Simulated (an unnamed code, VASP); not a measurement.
# Cross-check of Cd (Cadmium) between VASP and the unnamed code

Wanted: the spread between two codes on one cell, functional and k mesh. The cell is taken from a series of runs on this material, whose earlier steps may have relaxed, scaled, displaced or heated it; both programs get it as it stands.

Main program and level: unnamed code; plane waves, with VASP 6.6.1 beside it; PBE with D3(BJ).

**1. The structure**

Symmetry: P6_3/mmc, No. 194, hexagonal system. The conventional cell has a = 2.979 Å, b = 2.979 Å, c = 5.618 Å, α = 90.00°, β = 90.00°, γ = 120.00°. Cd has 12 Cd at 2.98 to 3.29 Å nearest.

**2. The unnamed code: single point, PBE with D3(BJ)**

The unnamed code runs on its default PAW (the set named soft_2) files.

With cell and atoms fixed, the geometry can't cause a difference; cores, projectors, grids and the points listed under the comparison can.

input.yaml

```yaml
crystal:
  lattice:
    - [2.97887, 0.0, 0.0]
    - [-1.489435, 2.5797770946, 0.0]
    - [0.0, 0.0, 5.61765]
  atoms:
    - { symbol: Cd, position: [0.3333333333, 0.6666666667, 0.25] }
    - { symbol: Cd, position: [0.6666666667, 0.3333333333, 0.75] }
kpoints:
  mp_grid: { grid: [9, 9, 4] }
hamiltonian:
  xc: pbe
  dispersion: d3bj
scf:
  occupations: { method: gaussian, width: 0.1 }
output:
  forces: true
  stress: true
  eigenvalues: true
```

On the command line:

```
> dft run input.yaml --threads 4 --pin off --max-ram 14336MiB --backend cpu --events-out ev --progress --plain --runs-dir out
```

Numbers of over 12 decimals in the logs are rounded to 6 here.

Log:

```text
Engine: dft, aarch64-unknown-linux-gnu
Pseudopotentials: kind: paw
Pseudopotential: Cd, paw, valence charge 20, recommended cutoff 420 eV (normal), Cd.paw
Functional definition: PBE
  parameter kappa = 0.804
  parameter beta = 0.066725
  exchange = pbe_x(kappa = kappa, mu = beta*pi^2/3)
  correlation = pbe_c(beta = beta)
Crystal: 2 atoms, lattice volume = 43.171 Å³
Basis set: ecut = 420 eV, 835 PW (Γ), exchange–correlation on 40×40×80 points (8 copies of the dense FFT grid, shifted against one another)
Bands: 24, of which v1, the nominal top of the filled ones, is band 20 counted from 1 (19 counted from 0)
Symmetry: 24 space group operations
Space group: P63/mmc (ITA 194), of the structure as read, at distance tolerance 3.5e-5 Å
k-points: 36 of 324
Non-local potential: Cd, projectors of the file, l = 0: 3, l = 1: 2, l = 2: 2, l = 3: 1
PAW form: soft (Blöchl's): semilocal exchange-correlation on the pseudo side does not see the compensation charge
PAW one-centre angular grid: Cd, 590 points (default); XC on 64 Gauss nodes
Initial density: superposition of atomic densities (neutral atoms: chi_scale 0, normalization atom), corrected by the library's trained network
Initial wavefunctions: pseudopotential atomic-orbital guess
Functional: x = pbe(κ = 0.804, μ = 0.219515), c = pbe(β = 0.066725)
SCF iter   1: F=—  HF=-16509.737646 eV  |F-HF|=—  |Δ(HF+E_count)|=         —  Δρ=6.35e-4  dr2=1.07e-4  ethr=1.77e-3  ⟨swp⟩=5.6  Hψ=3326  notcnv=0
preconditioner: auto → Kerker (q_TF=auto, 2.694 Å⁻¹)  [metal: Δε(μ)=0.045 eV  Ē_g=13.278 eV  σ=0.100 eV  W_gap=0.24  n_scr=22 (ndim 8)  ℏωp=27.7 eV  f_vac=0.000  D(μ)=1.54/eV (n_scr^D=10)]
SCF iter   2: F=—  HF=-16509.738221 eV  |F-HF|=—  |Δ(HF+E_count)|=   5.75e-4  Δρ=3.95e-4  dr2=4.48e-5  ethr=2.68e-7  ⟨swp⟩=2.3  Hψ=1886  notcnv=0
SCF iter   3: F=—  HF=-16509.738267 eV  |F-HF|=—  |Δ(HF+E_count)|=   4.68e-5  Δρ=5.67e-5  dr2=1.44e-6  ethr=1.12e-7  ⟨swp⟩=2.0  Hψ=1297  notcnv=0
SCF iter   4: F=—  HF=-16509.738267 eV  |F-HF|=—  |Δ(HF+E_count)|=   1.74e-7  Δρ=2.51e-5  dr2=2.10e-7  ethr=3.60e-9  ⟨swp⟩=2.0  Hψ=1295  notcnv=0
iter 5 did not close the SCF: its close was put off for the readings that it lacked (scf_convergence_deferred on its scf_iter line)
SCF iter   5: F=-16509.738267 eV  HF=-16509.738267 eV  |F-HF|=1.22e-8  |Δ(HF+E_count)|=   1.31e-8  Δρ=1.19e-5  dr2=5.10e-8  ethr=5.25e-10  ⟨swp⟩=2.0  Hψ=1480  notcnv=0
SCF iter   6: F=-16509.738267 eV  HF=-16509.738267 eV  |F-HF|=1.31e-10  |Δ(HF+E_count)|=   2.39e-9  Δρ=3.34e-6  dr2=4.53e-9  ethr=1.27e-10  ⟨swp⟩=2.2  Hψ=2793  notcnv=0
SCF 1 converged in 6 iterations: F = -16509.738267 eV  dr2 = 4.53e-9
  greatest PAW one-centre occupation: 1.000 electrons in one spin orbital (limit 2), on the Cd atom at site 1 (counted from 0), in its partial waves of l = 0
SCF converged after 6 iterations
Free energy (F): -16509.738267 eV
Harris-Foulkes:  -16509.738267 eV  (|F-HF|=1.31e-10)
Internal energy: -16509.730592 eV  (E = F + TS)
E sigma→0 (E₀):  -16509.734430 eV
Entropy (-TS):   -0.007675 eV (-3.837 meV/atom)
Fermi energy:    14.955328 eV
--- Per-component energies (eV) ---
  E_band       = -788.739171
  E_kinetic    = 1010.147421
  E_local      = -5877.714175  (includes V_loc(G=0)·N_el)
  E_nonlocal   = 63.901833
  E_hartree    = 2767.938514
  E_xc         = -354.761716
  E_vxc        = -445.047376  (∫ρ·V_xc dr)
  E_paw        = -8163.722330  (= ΣΔE_a)
  E_vpaw       = -1075.907422  (= ΣTr[D̂ρ^β])
  E_aug_tail   = 0.000029  (compensation charges beyond the density's cutoff)
  E_ewald      = -5954.632409
  E_disp       = -0.887759  (pairwise vdW)
  E_smearing   = -0.007675  (= −TS)
  E_closure    = -0.000000  (closes the sum)
  Σ components = -16509.738267   (vs F -16509.738267, Δ=0.00e0)
--- Forces (eV/Å), atoms counted from 1 ---
  atom   1  Cd     0.00000000     0.00000000     0.00000000
  atom   2  Cd     0.00000000    -0.00000000    -0.00000000
  max |Σ_I F_I| component: 3.70e-17 eV/Å
--- Stress (GPa, compression-positive) ---
       -0.259406       0.000000       0.000000
       -0.000000      -0.259406       0.000000
        0.000000       0.000000       0.562283
  P = ⅓ Tr σ = 0.0145 GPa (0.145 kbar)
--- Band table (eV; the first three rows and the last of 36) ---
  k-point 0: bands = [... 16 lower, 5.9816, 6.2336, 6.2336, 11.6663, 11.6874, 25.0383, 28.4448, 29.3951]
  k-point 1: bands = [... 16 lower, 6.2046, 6.2046, 6.2202, 9.1730, 14.7866, 22.3135, 28.4787, 29.2569]
  k-point 2: bands = [... 16 lower, 6.1246, 6.1246, 7.3391, 7.3391, 18.4050, 18.4050, 28.7164, 28.7164]
  k-point 35: bands = [... 16 lower, 6.2122, 6.2122, 15.7516, 15.7516, 16.2391, 16.2391, 16.5599, 16.5599]
```

It took 0.55 s on 4 threads of Arm Neoverse V1, shared host; peak memory 0.3 GiB.

Reading the cycles: dr2 is the Hartree energy of the density residual (eV), the measure of convergence; HF is the Harris–Foulkes estimate of the energy, which meets the free energy F at convergence.

The run ends at a pressure of 0.01 GPa.

**3. VASP: single point, PBE with D3(BJ)**

The same cell, functional, mesh and smearing now go to VASP, with its own data sets.

Lines of VASP's logs that name or quote its potential files are left out.

INCAR

```
SYSTEM = Cd
ALGO = Normal
EDIFF = 1E-7
ENCUT = 520
GGA = PE
ISIF = 2
ISMEAR = 0
IVDW = 12
LASPH = .TRUE.
LCHARG = .TRUE.
LELF = .TRUE.
LREAL = .FALSE.
LVHAR = .TRUE.
LWAVE = .FALSE.
NBANDS = 19
NELM = 80
PREC = Accurate
SIGMA = 0.1
```

POSCAR

```
Cd
1.0
    2.9788700000      0.0000000000      0.0000000000
   -1.4894350000      2.5797770946      0.0000000000
    0.0000000000      0.0000000000      5.6176500000
Cd
2
Direct
    0.3333333333      0.6666666667      0.2500000000
    0.6666666667      0.3333333333      0.7500000000
```

KPOINTS

```
k-points
0
G
  9 9 4
  0 0 0
```

The projector-augmented-wave data sets are Cd (PBE family, release 64).

On the command line:

```
> mpirun -np 1 vasp_std > vasp.out
```

Log:

```text
[banner, memory and clock lines left out]
POSCAR found type information on POSCAR Cd
 POSCAR found :  1 types and       2 ions
 LDA part: xc-table for (Slater+PW92), standard interpolation
 POSCAR, INCAR and KPOINTS ok, starting setup
 FFT: planning ... GRIDC
 FFT: planning ... GRID_SOFT
 FFT: planning ... GRID
 WAVECAR not read
 entering main loop
N       E                     dE             d eps       ncg     rms          rms(c)
DAV:   1     0.177647816886E+03    0.17765E+03   -0.13214E+04  1368   0.127E+03
DAV:   2     0.254782964606E+01   -0.17510E+03   -0.16983E+03  1431   0.336E+02
DAV:   3    -0.152660515355E+01   -0.40744E+01   -0.40659E+01  1555   0.584E+01
DAV:   4    -0.153402723638E+01   -0.74221E-02   -0.74217E-02  1560   0.231E+00
DAV:   5    -0.153405021970E+01   -0.22983E-04   -0.22983E-04  1507   0.126E-01    0.452E+00
DAV:   6    -0.143642299582E+01    0.97627E-01   -0.24134E-01  1491   0.591E+00    0.361E+00
DAV:   7    -0.143181171879E+01    0.46113E-02   -0.26702E-02  1528   0.154E+00    0.169E+00
DAV:   8    -0.143204511306E+01   -0.23339E-03   -0.33934E-03  1451   0.709E-01    0.897E-02
DAV:   9    -0.143208429027E+01   -0.39177E-04   -0.22135E-05  1579   0.495E-02    0.374E-02
DAV:  10    -0.143212508219E+01   -0.40792E-04   -0.34940E-05  1470   0.561E-02    0.396E-03
DAV:  11    -0.143212501244E+01    0.69750E-07   -0.51641E-08  1193   0.227E-03
   1 F= -.23196499E+01 E0= -.23158178E+01  d E =-.766414E-02
```

From OUTCAR (step 3):

```text
 ion  position               nearest neighbor table
   1  0.333  0.667  0.250-   2 3.29   2 3.29   2 3.29   2 3.29   2 3.29   2 3.29
   2  0.667  0.333  0.750-   1 3.29   1 3.29   1 3.29   1 3.29   1 3.29   1 3.29

----------------------------------------------------------------------------------------

  volume of cell :      43.1706

  direct lattice vectors                    reciprocal lattice vectors
     2.978870000  0.000000000  0.000000000     0.335697765  0.193815195  0.000000000
    -1.489435000  2.579777095  0.000000000     0.000000000  0.387630389  0.000000000
     0.000000000  0.000000000  5.617650000     0.000000000  0.000000000  0.178010378

 Following reciprocal coordinates:
            Coordinates               Weight
  0.000000  0.000000  0.000000      1.000000
  0.111111  0.000000  0.000000      6.000000
  0.222222 -0.000000  0.000000      6.000000
  0.333333  0.000000  0.000000      6.000000
  0.444444 -0.000000  0.000000      6.000000
  0.111111  0.111111  0.000000      6.000000
  0.222222  0.111111  0.000000     12.000000
  0.333333  0.111111  0.000000     12.000000
  0.444444  0.111111  0.000000      6.000000
  0.222222  0.222222  0.000000      6.000000
  0.333333  0.222222  0.000000     12.000000
  0.333333  0.333333  0.000000      2.000000
  0.000000  0.000000  0.250000      2.000000
  0.111111  0.000000  0.250000     12.000000
  0.222222 -0.000000  0.250000     12.000000
  0.333333  0.000000  0.250000     12.000000
[...]
4      -6.2808      2.00000
      5      -6.1689      2.00000
      6      -6.1331      2.00000
      7      -5.8554      2.00000
      8      -5.7405      2.00000
      9      -5.6968      2.00000
     10      -5.5376      2.00000
     11      -5.1752      2.00000
     12      -2.2196      2.00000
     13       3.3741      0.03863
     14      10.9755      0.00000
     15      14.4963      0.00000
     16      16.3923      0.00000
     17      16.7395      0.00000
     18      17.3015      0.00000
     19      18.6449      0.00000

 k-point    15 :       0.2222   -0.0000    0.2500
  band No.  band energies     occupation
      1      -6.7068      2.00000
      2      -6.5413      2.00000
      3      -6.3668      2.00000
      4      -6.2364      2.00000
      5      -6.0275      2.00000
      6      -5.9100      2.00000
      7      -5.8692      2.00000
      8      -5.8559      2.00000
      9      -5.7804      2.00000
     10      -5.5508      2.00000
     11      -4.2315      2.00000
     12      -1.2855      2.00000
     13       4.2998      0.00000
     14      10.2740      0.00000
     15      11.8171      0.00000
     16      12.8433      0.00000
     17      14.3424      0.00000
     18      16.5015      0.00000
     19      17.2420      0.00000

 k-point    16 :       0.3333    0.0000    0.2500
  band No.  band energies     occupation
      1      -6.8737      2.00000
      2      -6.7360      2.00000
      3      -6.5310      2.00000
      4      -6.3010      2.00000
      5      -5.9220      2.00000
      6      -5.9150      2.00000
      7      -5.6738      2.00000
      8      -5.6111      2.00000
      9      -5.5056      2.00000
     10      -5.4750      2.00000
     11      -2.5615      2.00000
     12       0.2185      2.00000
     13       5.7236      0.00000
     14       6.3999      0.00000
     15       9.0669      0.00000
     16      12.3866      0.00000
     17      12.7737      0.00000
     18      15.2953      0.00000
     19      15.6883      0.00000

 k-point    17 :       0.4444   -0.0000    0.2500
  band No.  band energies     occupation
      1      -6.9985      2.00000
      2      -6.8763      2.00000
      3      -6.6783      2.00000
      4      -6.4022      2.00000
      5      -5.9607      2.00000
      6      -5.7900      2.00000
      7      -5.6133      2.00000
      8      -5.4863      2.00000
      9      -5.2682      2.00000
     10      -5.2518      2.00000
     11      -0.2413      2.00000
     12       1.9778      2.00000
     13       3.3492      0.08619
     14       5.3314      0.00000
     15       8.0618      0.00000
     16      10.5145      0.00000
     17      11.9132      0.00000
     18      14.8068      0.00000
     19      15.7960      0.00000

 [... further k-points ...]

------------------------ aborting loop because EDIFF is reached ----------------------------------------

 Edisp (eV)   -0.88752

 E8    (eV) :    -0.3941

  FORCE on cell =-STRESS in cart. coord.  units (eV):
  Direction    XX          YY          ZZ          XY          YZ          ZX
  --------------------------------------------------------------------------------------
  augment    65.65791    65.65792    65.97302     0.00001     0.00000    -0.00000
  -------------------------------------------------------------------------------------
  Total       0.04633     0.04633     0.20966    -0.00000    -0.00000     0.00000
  in kB       1.71945     1.71945     7.78117    -0.00000    -0.00000     0.00000
  external pressure =        3.74 kB  Pullay stress =        0.00 kB

 VOLUME and BASIS-vectors are now :
 -----------------------------------------------------------------------------
  energy-cutoff  :      520.00
  volume of cell :       43.17
      direct lattice vectors                 reciprocal lattice vectors
     2.978870000  0.000000000  0.000000000     0.335697765  0.193815195  0.000000000
    -1.489435000  2.579777095  0.000000000     0.000000000  0.387630389  0.000000000
     0.000000000  0.000000000  5.617650000     0.000000000  0.000000000  0.178010378

 POSITION                                       TOTAL-FORCE (eV/Angst)
 -----------------------------------------------------------------------------------
     -0.00000      1.71985      1.40441         0.000000     -0.000000      0.000000
      1.48944      0.85993      4.21324        -0.000000      0.000000     -0.000000
 -----------------------------------------------------------------------------------
    total drift:                               -0.000000      0.000000      0.000000

  FREE ENERGIE OF THE ION-ELECTRON SYSTEM (eV)
  ---------------------------------------------------
  free  energy   TOTEN  =        -2.3196499045 eV

  energy  without entropy=       -2.3119857618  energy(sigma->0) =       -2.31581783

[... 7 further parts left out ...]
```

The run ends at a pressure of 0.37 GPa.

**4. Side by side**

Known differences besides the potentials themselves: the data sets hold 40 valence electrons in the unnamed code (on its default PAW (the set named soft_2) files) and 24 in VASP; the cutoff is 420 eV in the unnamed code and 520 eV in VASP. Total energies have different zeros and are not compared.

The two programs side by side:

```csv
quantity,unnamed code,VASP,difference
pressure (GPa),0.01,0.37,-0.36
```

**5. Summary of results**

| Property | Result |
| --- | --- |
| difference in pressure (single point, PBE with D3(BJ)) | -0.36 GPa |

**Reading.** The difference in pressure is -0.36 GPa (single point, PBE with D3(BJ)), within the 1 GPa picked in this series as the mark of a large difference. The data sets hold unlike numbers of valence electrons (40 in the unnamed code and 24 in VASP), so part of the differences may come from the potentials. Such differences can come from data sets, numerical settings and the points named under the comparisons, not from the functional's error against experiment.

[Lines on the potential files, build, host, timing and source positions are cut from VASP's logs without a mark.]

[Logs are printed without paths, hosts, clocks, repeated set-up lines and the standing remarks that a program may print on its own settings, such as how far it seeks lower states.]

[Hosts, paths, dates, database ids (printed as entryN), source tags and the programs' standing remarks are cut or masked in the printed files.]

[VASP runs that did not converge can be left out without a line of their own.]
